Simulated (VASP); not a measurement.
# H2CClF: C into a neighbouring C vacancy, part 2 of 2

How hard is this move in H2CClF: C into a neighbouring C vacancy? Both ends are relaxed first, then a band of images between them. The start is a cell from a database of measured crystal structures.

VASP 6.6.1, plane waves and PAW; the level of theory is named at each step.

So far. Step 3 (Going on with the relaxation): The run ended after 4 ionic steps, 0.001 eV below its first step, once forces and stress met EDIFFG = -0.03. Step 4 (Relax the host again, on a new basis): The start already met the threshold, so nothing moved.

### Step 7. Relax the end

The end state is relaxed in the same way, so that both ends share their errors.

This cell carries charge -1, set by NELECT and balanced by a uniform background.

Input file INCAR:

```
SYSTEM = H8C3Cl4F4
PREC = Normal
ENCUT = 400
EDIFF = 1E-05
NELM = 120
ISMEAR = 0
SIGMA = 0.05
LREAL = Auto
ALGO = Fast
GGA = PE
NELECT = 77
NBANDS = 69
ISPIN = 2
MAGMOM = 0 0 0 0 0.6 0 0 0 0 0 0 0.6 0 0 0 0 0 0.6 0
LORBIT = 11
LWAVE = .FALSE.
LCHARG = .FALSE.
NCORE = 3
LASPH = .TRUE.
IBRION = 2
NSW = 60
ISIF = 2
EDIFFG = -0.05
POTIM = 0.4
MAXMIX = 40
ISYM = 0
```

Input file POSCAR:

```
H8C3Cl4F4
1.0
    5.1574958951      4.3491736003      0.0407436216
   -5.1574958951      4.3491736003     -0.0407436216
   -2.1205393603      0.0000000000      6.7305838111
Cl F C H
4 4 3 8
Direct
    0.6683470647      0.8401653513      0.6336569389
    0.1715817382      0.3439275942      0.6316743058
    0.0908392005      0.9243334850      0.3640555139
    0.5940036406      0.4237439478      0.3605203517
    0.5986727920      0.8650324568      0.9737775354
    0.0958621226      0.3656707450      0.9754356367
    0.6125633794      0.3439227384      0.0209213142
    0.1117619475      0.8442614965      0.0276353376
    0.1435765139      0.4889789745      0.8010577532
    0.6505622660      0.9926187548     -0.1973135519
    0.7436828873      0.3984211865      0.1967835277
    0.5260358734      0.0853316961      0.7344553019
    0.0243644046      0.5906786087      0.7280911342
    0.3353180762      0.7750217784      0.2610214190
    0.8360506845      0.2711424521      0.2677917036
    0.7982997755      0.0827057053      0.8495185157
    0.2940657186      0.5798355416      0.8414051520
    0.3343826997      0.0430338443      0.1520151838
    0.8320250996      0.5450230106      0.1566197245
```

Input file KPOINTS:

```
Automatic mesh
0
Gamma
2 2 2
0 0 0
```

Potentials, in the order of the species: Cl, F, C and H (PBE family, release 64).

Started as:

```console
> mpirun -np 3 vasp_std
```

Elapsed: 40 min, on 3 MPI ranks of AMD EPYC 7R43, shared host; peak memory 0.47 GiB.

Step by step (22 of 60):

```
step  energy less that of the first step (eV)  largest force (eV/Å)
   1                                   0.0000                2.3083
   4                                  -0.7504                4.0219
   7                                   2.7371               41.1360
   9                                  -2.2474                6.2168
  12                                  -2.8928                1.5902
  15                                  -3.1553                0.7941
  18                                  -3.2539                0.6528
  21                                  -3.3361                0.5418
  23                                  -3.3784                0.5987
  26                                  -3.4363                0.9629
  29                                  -3.5027                1.2738
  32                                  -3.6131                0.8897
  35                                  -3.7994                3.2146
  38                                  -3.9959                1.6488
  40                                  -4.0376                1.8136
  43                                  -3.6850                7.4325
  46                                  -4.2827                0.6369
  49                                  -4.3516                0.5411
  52                                  -4.3859                0.4964
  54                                  -4.4083                0.4357
  57                                  -4.4246                0.1188
  60                                  -4.4273                0.1152
```

The atoms that moved most (Å):

```
atom      dx      dy      dz  length
 H14  -0.767  -0.062  -1.010   1.270
 H18   0.020  -0.671   0.691   0.964
 Cl3  -0.140   0.325   0.404   0.537
  F8   0.412  -0.042  -0.246   0.482
  F5   0.129   0.028   0.063   0.146
  F7   0.022   0.118   0.014   0.121
 H19   0.069   0.097   0.015   0.120
  F6  -0.059  -0.054  -0.071   0.107
```

Final coordinates:

```xyz
19
Lattice="5.1575 4.3492 0.0407 -5.1575 4.3492 -0.0407 -2.1205 0.0000 6.7306" Properties=species:S:1:pos:R:3 pbc="T T T"
Cl   -2.2092    6.5457    4.2582
Cl   -2.2367    2.2286    4.2617
Cl   -5.2110    4.7398    2.8206
Cl    0.1350    4.4895    2.4398
F    -3.3099    6.3941    6.6065
F    -3.5190    1.9533    6.4834
F     1.3631    4.2783    0.1656
F    -3.4247    4.1158   -0.0900
C    -3.4947    2.8035    5.3743
C    -1.2822    7.1303   -1.3027
C     1.4122    5.0390    1.3360
H     0.7571    2.6224    5.0436
H    -4.4633    2.7646    4.8673
H    -3.5885    4.7671    0.7286
H     2.3831    4.8763    1.8193
H     1.9808    3.8263    5.7049
H    -3.2463    3.8105    5.7090
H     1.2000    0.9702    1.7264
H     1.2170    6.0861    1.0813
```

The run used up its steps with a largest force of 0.12 eV/Å at its last finished step, so it is continued.

### Step 8. Going on with the relaxation

This cell carries charge -1, set by NELECT and balanced by a uniform background.

Edit INCAR of step 7 so:

```diff
@@ -23,3 +23,3 @@
 EDIFFG = -0.05
-POTIM = 0.4
+POTIM = 0.25
 MAXMIX = 40
```

Input file POSCAR:

```
H8C3Cl4F4
1.0
    5.1574958951      4.3491736003      0.0407436216
   -5.1574958951      4.3491736003     -0.0407436216
   -2.1205393603      0.0000000000      6.7305838111
Cl F C H
4 4 3 8
Direct
    0.6686254548      0.8364305462      0.6336845601
    0.1697594109      0.3426642418      0.6342375650
    0.1269214647      0.9629031913      0.4241266152
    0.6035269388      0.4287398337      0.3614345583
    0.6162900032      0.8538868622      0.9830007833
    0.0817888636      0.3673330385      0.9650074683
    0.6287135878      0.3549814029      0.0229480165
    0.1392391961      0.8070974561      0.9906780265
    0.1480904770      0.4965115720      0.8005964399
    0.6560532206      0.9834191217      0.8084318566
    0.7565808225      0.4020270255      0.1963554047
    0.5283648969      0.0745933538      0.7466122401
    0.0345024014      0.6011586110      0.7265967086
    0.2232157281      0.8728817616      0.1121813692
    0.8464868856      0.2747097837      0.2668353290
    0.8052620332      0.0745100456      0.8431896099
    0.2980705752      0.5780633675      0.8499110561
    0.2801791868      0.9428910703      0.2544617503
    0.8503247375      0.5490470824      0.1588334402
```

KPOINTS is that of step 7.

Started as:

```console
> mpirun -np 3 vasp_std
```

Wall time 29 min (3 MPI ranks); peak memory 0.49 GiB.

Step by step (22 of 60):

```
step  energy less that of the first step (eV)  largest force (eV/Å)
   1                                   0.0000                0.1151
   4                                  -0.0016                0.1044
   7                                  -0.0039                0.0657
   9                                  -0.0043                0.1041
  12                                  -0.0060                0.2967
  15                                  -0.0081                0.1518
  18                                  -0.0115                0.5222
  21                                  -0.0172                0.1860
  23                                  -0.0216                0.1386
  26                                  -0.0272                0.1425
  29                                  -0.0304                0.0838
  32                                  -0.0315                0.1721
  35                                  -0.0326                0.1530
  38                                  -0.0343                0.0819
  40                                  -0.0345                0.1219
  43                                  -0.0360                0.2532
  46                                  -0.0389                0.0883
  49                                  -0.0406                0.0844
  52                                  -0.0410                0.1284
  54                                  -0.0444                0.1224
  57                                  -0.0487                0.1147
  60                                  -0.0498                0.0508
```

The atoms that moved most (Å):

```
atom      dx      dy      dz  length
  F8  -0.269  -0.113  -0.129   0.319
 H14  -0.187  -0.129  -0.101   0.249
 H13   0.057   0.231  -0.066   0.247
 Cl1  -0.013  -0.206   0.053   0.213
 H18  -0.082  -0.147  -0.075   0.184
  F6  -0.132   0.021  -0.082   0.157
 H17   0.075   0.046   0.114   0.144
 H16   0.103  -0.077  -0.042   0.135
```

The relaxed structure:

```xyz
19
Lattice="5.1575 4.3492 0.0407 -5.1575 4.3492 -0.0407 -2.1205 0.0000 6.7306" Properties=species:S:1:pos:R:3 pbc="T T T"
Cl   -2.2219    6.3396    4.3109
Cl   -2.1909    2.3246    4.3071
Cl   -5.2811    4.7109    2.8218
Cl    0.2467    4.5309    2.4970
F    -3.3357    6.3836    6.6589
F    -3.6512    1.9739    6.4010
F     1.4295    4.3469    0.2019
F    -5.8139    4.0025    6.5121
C    -3.4814    2.9080    5.3779
C    -3.3742    7.0623    5.4415
C     1.4994    5.1034    1.3730
H     0.7782    2.5995    5.0634
H    -4.4065    2.9957    4.8014
H    -3.7759    4.6378    0.6277
H     2.4804    4.9433    1.8371
H     2.0836    3.7491    5.6624
H    -3.1713    3.8569    5.8227
H    -4.0391    5.1724    1.6108
H     1.2896    6.1494    1.1258
```

The run used up its steps with a largest force of 0.05 eV/Å at its last finished step, short of the threshold.

### Step 9. Nudged elastic band

Images on a straight line between the ends relax across the path, while springs keep them spaced along it.

This cell carries charge -1, set by NELECT and balanced by a uniform background.

Input file INCAR:

```
SYSTEM = H8C3Cl4F4
PREC = Normal
ENCUT = 400
EDIFF = 1E-05
NELM = 120
ISMEAR = 0
SIGMA = 0.05
LREAL = Auto
ALGO = Fast
GGA = PE
NELECT = 77
NBANDS = 69
ISPIN = 2
MAGMOM = 0 0 0 0 0.6 0 0 0 0 0 0 0.6 0 0 0 0 0 0.6 0
LWAVE = .FALSE.
LCHARG = .FALSE.
LASPH = .TRUE.
IMAGES = 3
SPRING = -5
IBRION = 1
POTIM = 0.3
NSW = 60
EDIFFG = -0.05
ISYM = 0
ISIF = 0
```

Input file POSCAR:

```
H8C3Cl4F4
1.0
    5.1574958951      4.3491736003      0.0407436216
   -5.1574958951      4.3491736003     -0.0407436216
   -2.1205393603      0.0000000000      6.7305838111
Cl F C H
4 4 3 8
Direct
    0.7215740570      0.8662103167      0.5741605906
    0.1703805881      0.3750923493      0.6260984590
    0.1003142032      0.9425402823      0.3579005052
    0.5608470384      0.3962563843      0.3579233218
    0.5771372202      0.8346326110      0.0303758289
    0.1007839207      0.3960794824      0.9673622800
    0.6008771903      0.3617031779      0.0095761688
    0.1339368356      0.8159213737      0.0489451008
    0.1487727804      0.5264077780      0.7953445512
    0.2566055732      0.9164503833      0.1954080082
    0.7207784765      0.3976086734      0.1900212436
    0.6324269296      0.9265900219      0.9063647111
    0.0223020755      0.6184076115      0.7277241461
    0.3785080435      0.8251829620      0.2797394695
    0.8138325476      0.2716171122      0.2523998192
    0.6866605662      0.9972557144      0.7589627671
    0.2971016106      0.6178700825      0.8343894850
    0.3160710602      0.0690979377      0.1235301291
    0.8085467673      0.5497955859      0.1647369222
```

KPOINTS is that of step 8.

Input file 00/POSCAR:

```
H8C3Cl4F4
1.0
    5.1574958951      4.3491736003      0.0407436216
   -5.1574958951      4.3491736003     -0.0407436216
   -2.1205393603      0.0000000000      6.7305838111
Cl F C H
4 4 3 8
Direct
    0.7215740570      0.8662103167      0.5741605906
    0.1703805881      0.3750923493      0.6260984590
    0.1003142032      0.9425402823      0.3579005052
    0.5608470384      0.3962563843      0.3579233218
    0.5771372202      0.8346326110      0.0303758289
    0.1007839207      0.3960794824      0.9673622800
    0.6008771903      0.3617031779      0.0095761688
    0.1339368356      0.8159213737      0.0489451008
    0.1487727804      0.5264077780      0.7953445512
    0.2566055732      0.9164503833      0.1954080082
    0.7207784765      0.3976086734      0.1900212436
    0.6324269296      0.9265900219      0.9063647111
    0.0223020755      0.6184076115      0.7277241461
    0.3785080435      0.8251829620      0.2797394695
    0.8138325476      0.2716171122      0.2523998192
    0.6866605662      0.9972557144      0.7589627671
    0.2971016106      0.6178700825      0.8343894850
    0.3160710602      0.0690979377      0.1235301291
    0.8085467673      0.5497955859      0.1647369222
```

Input file 01/POSCAR:

```
H8C3Cl4F4
1.0
    5.1574958951      4.3491736003      0.0407436216
   -5.1574958951      4.3491736003     -0.0407436216
   -2.1205393603      0.0000000000      6.7305838111
Cl F C H
4 4 3 8
Direct
    0.7025078995      0.8527469317      0.5909951661
    0.1744361733      0.3682932817      0.6297994093
    0.1044474684      0.9484867062      0.3745221021
    0.5758411137      0.4024302267      0.3608899945
    0.5864005004      0.8393697971      0.0204797689
    0.0928020012      0.3933075796      0.9637570979
    0.6116888020      0.3601130794      0.0142450374
    0.1245330730      0.8179317076      0.0296951510
    0.1519534142      0.5215887695      0.7967886348
    0.3553046874      0.9304429649      0.0991596474
    0.7339681112      0.3981766502      0.1929474276
    0.6064138373      0.9622731142      0.8671542248
    0.0328663557      0.6198665524      0.7249818978
    0.3306691031      0.8386873060      0.2341672518
    0.8264112124      0.2718305188      0.2566421857
    0.7162543237      1.0121888570      0.7784147261
    0.3013590542      0.6065715349      0.8424603029
    0.3003324390      0.0358641249      0.1535136386
    0.8229025144      0.5493325195      0.1648896655
```

Input file 02/POSCAR:

```
H8C3Cl4F4
1.0
    5.1574958951      4.3491736003      0.0407436216
   -5.1574958951      4.3491736003     -0.0407436216
   -2.1205393603      0.0000000000      6.7305838111
Cl F C H
4 4 3 8
Direct
    0.6834417420      0.8392835467      0.6078297416
    0.1784917584      0.3614942140      0.6335003595
    0.1085807337      0.9544331300      0.3911436990
    0.5908351890      0.4086040690      0.3638566672
    0.5956637807      0.8441069832      0.0105837089
    0.0848200818      0.3905356767      0.9601519158
    0.6225004137      0.3585229808      0.0189139060
    0.1151293104      0.8199420414      0.0104452012
    0.1551340480      0.5167697610      0.7982327183
    0.4540038016      0.9444355465      0.0029112865
    0.7471577460      0.3987446271      0.1958736116
    0.5804007450      0.9979562066      0.8279437385
    0.0434306360      0.6213254934      0.7222396494
    0.2828301628      0.8521916500      0.1885950342
    0.8389898771      0.2720439254      0.2608845522
    0.7458480812      1.0271219996      0.7978666851
    0.3056164978      0.5952729874      0.8505311208
    0.2845938178      0.0026303122      0.1834971480
    0.8372582615      0.5488694532      0.1650424088
```

Input file 03/POSCAR:

```
H8C3Cl4F4
1.0
    5.1574958951      4.3491736003      0.0407436216
   -5.1574958951      4.3491736003     -0.0407436216
   -2.1205393603      0.0000000000      6.7305838111
Cl F C H
4 4 3 8
Direct
    0.6643755845      0.8258201617      0.6246643170
    0.1825473436      0.3546951464      0.6372013098
    0.1127139990      0.9603795538      0.4077652960
    0.6058292642      0.4147779114      0.3668233399
    0.6049270610      0.8488441692      0.0006876490
    0.0768381623      0.3877637738      0.9565467337
    0.6333120254      0.3569328822      0.0235827746
    0.1057255479      0.8219523753     -0.0088047487
    0.1583146817      0.5119507526      0.7996768018
    0.5527029158      0.9584281281     -0.0933370743
    0.7603473807      0.3993126040      0.1987997955
    0.5543876527      1.0336392989      0.7887332522
    0.0539949162      0.6227844344      0.7194974010
    0.2349912224      0.8656959940      0.1430228165
    0.8515685419      0.2722573320      0.2651269187
    0.7754418388      1.0420551421      0.8173186441
    0.3098739414      0.5839744398      0.8586019388
    0.2688551965     -0.0306035006      0.2134806574
    0.8516140086      0.5484063868      0.1651951521
```

Input file 04/POSCAR:

```
H8C3Cl4F4
1.0
    5.1574958951      4.3491736003      0.0407436216
   -5.1574958951      4.3491736003     -0.0407436216
   -2.1205393603      0.0000000000      6.7305838111
Cl F C H
4 4 3 8
Direct
    0.6453094270      0.8123567767      0.6414988925
    0.1866029288      0.3478960787      0.6409022601
    0.1168472642      0.9663259777      0.4243868929
    0.6208233395      0.4209517538      0.3697900126
    0.6141903412      0.8535813553     -0.0092084110
    0.0688562428      0.3849918710      0.9529415516
    0.6441236371      0.3553427837      0.0282516432
    0.0963217853      0.8239627092     -0.0280546985
    0.1614953155      0.5071317441      0.8011208854
    0.6514020300      0.9724207097     -0.1895854351
    0.7735370154      0.3998805808      0.2017259795
    0.5283745604      1.0693223913      0.7495227659
    0.0645591964      0.6242433753      0.7167551527
    0.1871522820      0.8792003380      0.0974505988
    0.8641472067      0.2724707386      0.2693692852
    0.8050355963      1.0569882847      0.8367706031
    0.3141313850      0.5726758922      0.8666727567
    0.2531165753     -0.0638373134      0.2434641669
    0.8659697557      0.5479433204      0.1653478954
```

Started as:

```console
> mpirun -np 3 vasp_std
```

It took 56 min on 3 MPI ranks.

The run was stopped at its time limit, so it gives no result of its own.

### Step 10. What came out

* result: none

In words: The session ends without its result: «nudged elastic band» at charge -1 met its time limit.

[Lines on the potential files, build, host, timing and source positions are cut from VASP's logs without a mark.]

[Logs are printed without paths, hosts, clocks, repeated set-up lines and the standing remarks that a program may print on its own settings, such as how far it seeks lower states.]

[Hosts, paths, dates, database ids (printed as entryN), source tags and the programs' standing remarks are cut or masked in the printed files.]

[Runs that stopped without an error message from VASP are left out.]
